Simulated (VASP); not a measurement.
# YTe (Fm-3m) in VASP: notebook, part 2 of 2

VASP 6.6.1. The steps go on from the part before.

## Step 3: Relaxation of cell and atoms, PBE+D3(BJ)

This run uses another cell than the first one, of 28.30 Å³/atom, 1.004 times its volume.

INCAR reads:

```
SYSTEM = YTe
ALGO = Fast ; EDIFF = 1E-7
EDIFFG = -0.005 ; ENCUT = 600
GGA = PE ; IBRION = 2
ISIF = 3 ; ISMEAR = 0
IVDW = 12 ; LASPH = .TRUE.
LCHARG = .FALSE. ; LREAL = .FALSE.
LWAVE = .FALSE. ; NELM = 100
NSW = 100 ; PREC = Accurate
SIGMA = 0.1
```

KPOINTS reads:

```
k-points
0
G
  12 12 12
  0 0 0
```

POSCAR reads:

```
YTe
1.0
    0.0000000000     -3.0475000000     -3.0475000000
    3.0475000000      0.0000000000     -3.0475000000
    3.0475000000     -3.0475000000      0.0000000000
Y Te
1 1
Direct
    0.0000000000      0.0000000000      0.0000000000
    0.5000000000      0.5000000000      0.5000000000
```

Potentials or basis: VASP PAW PBE potentials, release 64 (Y_sv, Te).

Started as:

```
$ cat potpaw_PBE.64/Y_sv/POTCAR potpaw_PBE.64/Te/POTCAR > POTCAR
$ mpirun -np 1 vasp_std > vasp.out
```

OUTCAR:

```text
SYSTEM = YTe
   EDIFF = 1E-7
   EDIFFG = -0.005
   ENCUT = 600
   GGA = PE
   IBRION = 2
   ISIF = 3
   ISMEAR = 0
   IVDW = 12
   LASPH = .TRUE.
   LREAL = .FALSE.
   NELM = 100
   NSW = 100
   PREC = Accurate
 IVDW          = 12

 ion  position               nearest neighbor table
   1  0.000  0.000  0.000-   2 3.05   2 3.05   2 3.05   2 3.05   2 3.05   2 3.05
   2  0.500  0.500  0.500-   1 3.05   1 3.05   1 3.05   1 3.05   1 3.05   1 3.05

  LATTYP: Found a face centered cubic cell.
 ALAT       =     6.0950000000

  Lattice vectors:

 A1 = (   0.0000000000,  -3.0475000000,  -3.0475000000)
 A2 = (   3.0475000000,   0.0000000000,  -3.0475000000)
 A3 = (   3.0475000000,  -3.0475000000,   0.0000000000)

Analysis of symmetry for initial positions (statically):
=====================================================================
 Subroutine PRICEL returns:
 Original cell was already a primitive cell.

 Routine SETGRP: Setting up the symmetry group for a
 face centered cubic supercell.

 Subroutine GETGRP returns: Found 48 space group operations
 (whereof 48 operations were pure point group operations)
 out of a pool of 48 trial point group operations.

The static configuration has the point symmetry O_h .

Analysis of symmetry for dynamics (positions and initial velocities):
=====================================================================
 Subroutine PRICEL returns:
 Original cell was already a primitive cell.

 Routine SETGRP: Setting up the symmetry group for a
 face centered cubic supercell.

 Subroutine GETGRP returns: Found 48 space group operations
 (whereof 48 operations were pure point group operations)
 out of a pool of 48 trial point group operations.

The dynamic configuration has the point symmetry O_h .

 Subroutine INISYM returns: Found 48 space group operations
 (whereof 48 operations are pure point group operations),
 and found     1 'primitive' translations

----------------------------------------------------------------------------------------

                                     Primitive cell

  volume of cell :      56.6058

  direct lattice vectors                    reciprocal lattice vectors
     0.000000000 -3.047500000 -3.047500000    -0.164068909 -0.164068909 -0.164068909
     3.047500000  0.000000000 -3.047500000     0.164068909  0.164068909 -0.164068909
     3.047500000 -3.047500000  0.000000000     0.164068909 -0.164068909  0.164068909

  length of vectors
     4.309815831  4.309815831  4.309815831     0.284175686  0.284175686  0.284175686

  position of ions in fractional coordinates (direct lattice)
     0.000000000  0.000000000  0.000000000
     0.500000000  0.500000000  0.500000000

  ion indices of the primitive-cell ions
   primitive index   ion index
                 1           1
                 2           2

----------------------------------------------------------------------------------------

 KPOINTS: k-points

Automatic generation of k-mesh.
 Grid dimensions read from file:
 generate k-points for:   12   12   12

 Generating k-lattice:

  Cartesian coordinates                     Fractional coordinates (reciprocal lattice)
    -0.013672409 -0.013672409 -0.013672409     0.083333333  0.000000000  0.000000000
     0.013672409  0.013672409 -0.013672409     0.000000000  0.083333333  0.000000000
     0.013672409 -0.013672409  0.013672409     0.000000000  0.000000000  0.083333333

  Length of vectors
     0.023681307  0.023681307  0.023681307

  Shift w.r.t. Gamma in fractional coordinates (k-lattice)
     0.000000000  0.000000000  0.000000000

 Subroutine IBZKPT returns following result:
 ===========================================

 Found     72 irreducible k-points:

 Following reciprocal coordinates:
            Coordinates               Weight
  0.000000  0.000000  0.000000      1.000000
  0.083333  0.000000  0.000000      8.000000
  0.166667  0.000000  0.000000      8.000000
  0.250000  0.000000  0.000000      8.000000
  0.333333  0.000000  0.000000      8.000000
  0.416667  0.000000  0.000000      8.000000
[... 16 lines left out ...]
  0.500000  0.166667  0.000000     24.000000
 -0.416667  0.166667  0.000000     24.000000
 [... further k-points ...]
   k-points           NKPTS =     72   k-points in BZ     NKDIM =     72   number of bands    NBANDS=     12
   number of dos      NEDOS =    301   number of ions     NIONS =      2
   total plane-waves  NPLWV =  46656
   dimension x,y,z NGX =    36 NGY =   36 NGZ =   36
   dimension x,y,z NGXF=    72 NGYF=   72 NGZF=   72
   ions per type =               1   1
   NGX,Y,Z   is equivalent  to a cutoff of  13.89, 13.89, 13.89 a.u.
   NGXF,Y,Z  is equivalent  to a cutoff of  27.77, 27.77, 27.77 a.u.
 SYSTEM =  YTe
   PREC   = accura    normal or accurate (medium, high low for compatibility)
   ISTART =      0    job   : 0-new  1-cont  2-samecut
   ICHARG =      2    charge: 1-file 2-atom 10-const
   ISPIN  =      1    spin polarized calculation?
   LNONCOLLINEAR =      F non collinear calculations
   LSORBIT =      F    spin-orbit coupling
   LASPH  =      T    aspherical Exc in radial PAW
   ENCUT  =  600.0 eV  44.10 Ry    6.64 a.u.   8.61  8.61  8.61*2*pi/ulx,y,z
   NELM   =    100;   NELMIN=  2; NELMDL= -5     # of ELM steps
   EDIFF  = 0.1E-06   stopping-criterion for ELM
   LREAL  =      F    real-space projection
   EDIFFG = -.5E-02   stopping-criterion for IOM
   NSW    =    100    number of steps for IOM
   IBRION =      2    ionic relax: 0-MD 1-quasi-New 2-CG
   NFREE  =      1    steps in history (QN), initial steepest desc. (CG)
   ISIF   =      3    stress and relaxation
   ISYM   =      2    0-nonsym 1-usesym 2-fastsym
   POTIM  = 0.5000    time-step for ionic-motion
   TEBEG  =    0.0;   TEEND  =   0.0 temperature during run
   PSTRESS=    0.0 pullay stress
   NELECT =      17.0000    total number of electrons
   NUPDOWN=      -1.0000    fix difference up-down
   EMIN   =  10.00;   EMAX   =-10.00  energy-range for DOS
   EFERMI =   0.00;   METHOD = LEGACY
   ISMEAR =     0;   SIGMA  =   0.10  broadening in eV -4-tet -1-fermi 0-gaus
   EFERMI_NEDOS =   21; number of points for ismear=-14 and -15
   IALGO  =     68    algorithm
   IMIX   =      4    mixing-type and parameters
     AMIX     =   0.40;   BMIX     =  1.00
     AMIX_MAG =   1.60;   BMIX_MAG =  1.00
  volume/ion in A,a.u.               =      28.30       191.00
  Fermi-wavevector in a.u.,A,eV,Ry     =   1.096320  2.071745 16.353088  1.201918
  Thomas-Fermi vector in A             =   2.232660
   LORBIT       =      0    0 simple, 1 ext, 2 COOP (PROOUT), +10 PAW based schemes
   GGA     = PE    functional components
   LHFCALC =     F    Hartree Fock is set to
   AEXX    =    0.0000 exact exchange contribution
   IVDW    =    12    specifies the selected vdW correction
   LEPSILON=     F    determine dielectric tensor
   LRPA    =     F    only Hartree local field effects (RPA)
 conjugate gradient relaxation of ions
 non-spin polarized calculation
 RMM-DIIS sequential band-by-band and
 Gauss-broadening in eV      SIGMA  =   0.10
  energy-cutoff  :      600.00
  volume of cell :       56.61
 maximum number of plane-waves:      1917
   NGX = 17   NGY = 17   NGZ = 17

--------------------------------------- Ionic step        1  -------------------------------------------

 number of electron      17.0000000 magnetization

 Free energy of the ion-electron system (eV)
  ---------------------------------------------------
  ext. energy  EPLUGINS =         0.00000000
  ---------------------------------------------------
  free energy    TOTEN  =       -12.20051969 eV

  energy without entropy =      -12.19727365  energy(sigma->0) =      -12.19889667

------------------------ aborting loop because EDIFF is reached ----------------------------------------

 Edisp (eV)   -0.90820

 E8    (eV) :    -0.4472
[... 71 lines left out ...]
--------------------------------------- Ionic step        3  -------------------------------------------

 number of electron      17.0000000 magnetization

 Free energy of the ion-electron system (eV)
  ---------------------------------------------------
  ext. energy  EPLUGINS =         0.00000000
  ---------------------------------------------------
  free energy    TOTEN  =       -12.19699562 eV

  energy without entropy =      -12.19377352  energy(sigma->0) =      -12.19538457

 E-fermi :   7.0867     XC(G=0):  -9.9314

 val. band max:        6.9991012400   @ k =   0.5000   0.2500   0.0833
 cond. band min:       7.0985880733   @ k =   0.1667   0.0000   0.0000
 fundamental gap:      0.0994868332
 Fermi energy:         7.0866607080

 k-point     1 :       0.0000    0.0000    0.0000
  band No.  band energies     occupation
      1     -36.7250      2.00000
      2     -16.7211      2.00000
      3     -16.7211      2.00000
      4     -16.7211      2.00000
      5      -6.2115      2.00000
      6       4.8568      2.00000
      7       4.8568      2.00000
      8       4.8568      2.00000
      9       6.7931      1.99997
     10       6.7931      1.99997
     11       6.7931      1.99997
     12       7.4012      0.00001
[... 331 lines left out ...]
 k-point    24 :      -0.4167    0.1667    0.0000
  band No.  band energies     occupation
      1     -36.7174      2.00000
      2     -16.8477      2.00000
      3     -16.7517      2.00000
      4     -16.7322      2.00000
      5      -5.1065      2.00000
      6       1.0348      2.00000
      7       2.7080      2.00000
      8       2.9482      2.00000
      9       8.1366      0.00000
     10       8.5609      0.00000
     11       8.6981      0.00000
     12      10.0268      0.00000

 [... further k-points ...]

------------------------ aborting loop because EDIFF is reached ----------------------------------------

 Edisp (eV)   -0.91190

 E8    (eV) :    -0.4490
[... 25 lines left out ...]
  FREE ENERGIE OF THE ION-ELECTRON SYSTEM (eV)
  ---------------------------------------------------
  free  energy   TOTEN  =       -13.1088951224 eV

  energy  without entropy=      -13.1056730255  energy(sigma->0) =      -13.10728407

 reached required accuracy - stopping structural energy minimisation
```

OSZICAR:

```text
N       E                     dE             d eps       ncg     rms          rms(c)
DAV:   1     0.648987191566E+02    0.64899E+02   -0.85806E+03  1728   0.141E+03
DAV:   2    -0.853983426429E+01   -0.73439E+02   -0.70305E+02  2104   0.239E+02
DAV:   3    -0.124912623555E+02   -0.39514E+01   -0.38891E+01  2468   0.431E+01
[... 44 lines left out ...]
RMM:   5    -0.121969942055E+02   -0.37754E-05   -0.44464E-05  2178   0.369E-02    0.893E-03
RMM:   6    -0.121969952689E+02   -0.10634E-05   -0.75731E-06  2235   0.153E-02    0.806E-03
RMM:   7    -0.121969955104E+02   -0.24148E-06   -0.37870E-06  2089   0.143E-02    0.632E-03
RMM:   8    -0.121969955641E+02   -0.53678E-07   -0.22907E-06  1847   0.814E-03    0.221E-03
RMM:   9    -0.121969956161E+02   -0.52027E-07   -0.58743E-07  1502   0.360E-03
   3 F= -.13108895E+02 E0= -.13107284E+02  d E =-.175623E-03
```

CONTCAR:

```text
YTe
   1.00000000000000
     0.0000000000000000   -3.0434952264046600   -3.0434952264046600
     3.0434952264046600    0.0000000000000000   -3.0434952264046600
     3.0434952264046600   -3.0434952264046600   -0.0000000000000000
  Y               Te
     1     1
Direct
     0.0000000000000000    0.0000000000000000    0.0000000000000000
     0.5000000000000000    0.5000000000000000    0.5000000000000000

  0.00000000E+00  0.00000000E+00  0.00000000E+00
  0.00000000E+00  0.00000000E+00  0.00000000E+00
```

Wall time 96 s (1 thread of Intel Xeon 6975P-C (Granite Rapids), shared host); peak memory 0.29 GiB.

Results:

- Free energy: -13.1089 eV
- Relaxed volume: 28.19 Å³/atom
- Relaxed cell: a = 4.304 Å, b = 4.304 Å, c = 4.304 Å, α = 60.00°, β = 60.00°, γ = 60.00°
- Space group after relaxing (to 0.05 Å): Fm-3m (No. 225)
- Energy gained by relaxing: 0.1 meV/atom
- Ionic steps: 3
- Pressure after relaxing: 0.0 GPa
- Band gap on the k mesh: none (metal or under the smearing width)
- Dispersion energy per atom: -0.456 eV

The path:
| step | energy change (eV) | largest force (eV/Å) | pressure (GPa) | volume (Å³) |
| --- | --- | --- | --- | --- |
| 1 | 0.0000 | 0.0000 | -0.24 | 56.61 |
| 2 | -0.0001 | 0.0000 | 0.15 | 56.26 |
| 3 | -0.0002 | 0.0000 | 0.01 | 56.38 |

Final structure:
```
Y Te
1.0
     0.00000   -3.04350   -3.04350
     3.04350    0.00000   -3.04350
     3.04350   -3.04350    0.00000
Y Te
1 1
Direct
  0.00000 0.00000 0.00000
  0.50000 0.50000 0.50000
```

Caveat: pairwise dispersion overbinds metals, which lowers pressure and volume. Spin-orbit coupling is left out, which matters for the levels of Te.

## Step 4: Single point, PBE+D3(BJ)

This run uses another cell than the first one, of 28.30 Å³/atom, 1.004 times its volume.

INCAR reads:

```
PREC = Accurate ; ENCUT = 520
EDIFF = 1E-6 ; ISMEAR = 0
SIGMA = 0.1 ; LREAL = F
LASPH = T ; NELM = 100
ALGO = Fast ; ISIF = 2
LWAVE = F ; LCHARG = T
GGA = PE ; IVDW = 12
LELF = T ; LVHAR = T
NBANDS = 16
```

KPOINTS reads:

```
regular mesh
0
Gamma
  6 6 6
```

POSCAR is that of step 3.

Started as:

```
$ cat potpaw_PBE.64/Y_sv/POTCAR potpaw_PBE.64/Te/POTCAR > POTCAR
$ mpirun -np 1 vasp_std > vasp.out
```

Wall time 11 s (1 thread of Intel Xeon 6975P-C (Granite Rapids), shared host); peak memory 0.2 GiB.

It converged, with:

* Free energy: -13.1105 eV
* Pressure: -0.2 GPa
* Band gap on the k mesh: none (metal or under the smearing width)
* Dispersion energy per atom: -0.454 eV

Levels at points of the mesh, in eV from the Fermi level:
```csv
k point,band 7,band 8,band 9,band 10,band 11,band 12
"(0.00, 0.00, 0.00)",-2.25,-2.25,-0.31,-0.31,-0.31,0.29
"(0.50, 0.00, 0.00)",-4.21,-4.21,1.54,1.73,1.73,1.88
"(0.50, 0.50, 0.00)",-3.39,-3.39,-1.97,1.21,1.46,2.51
```

Caveat: pairwise dispersion overbinds metals, which lowers pressure and volume. The run has no spin-orbit coupling, so splittings on Te are missing.

## Step 5: The runs side by side

```tsv
task	cell	k mesh	cutoff (eV)	gap on the mesh (eV)	pressure (GPa)
single point	Fm-3m, 28.2 Å³/atom	12 × 12 × 12	520	none	0.0
relaxation of cell and atoms	relaxed	12 × 12 × 12	600	none	0.0
single point	Fm-3m, 28.3 Å³/atom	6 × 6 × 6	520	none	-0.2
```

Alike in all rows: level PBE+D3(BJ); potentials or basis VASP PAW PBE potentials, release 64 (Y_sv, Te); no spin polarisation; smearing gaussian 0.1 eV.

Caveats: pairwise dispersion overbinds metals, which lowers pressure and volume.

Absolute energies hang on the potentials; compare differences alone.
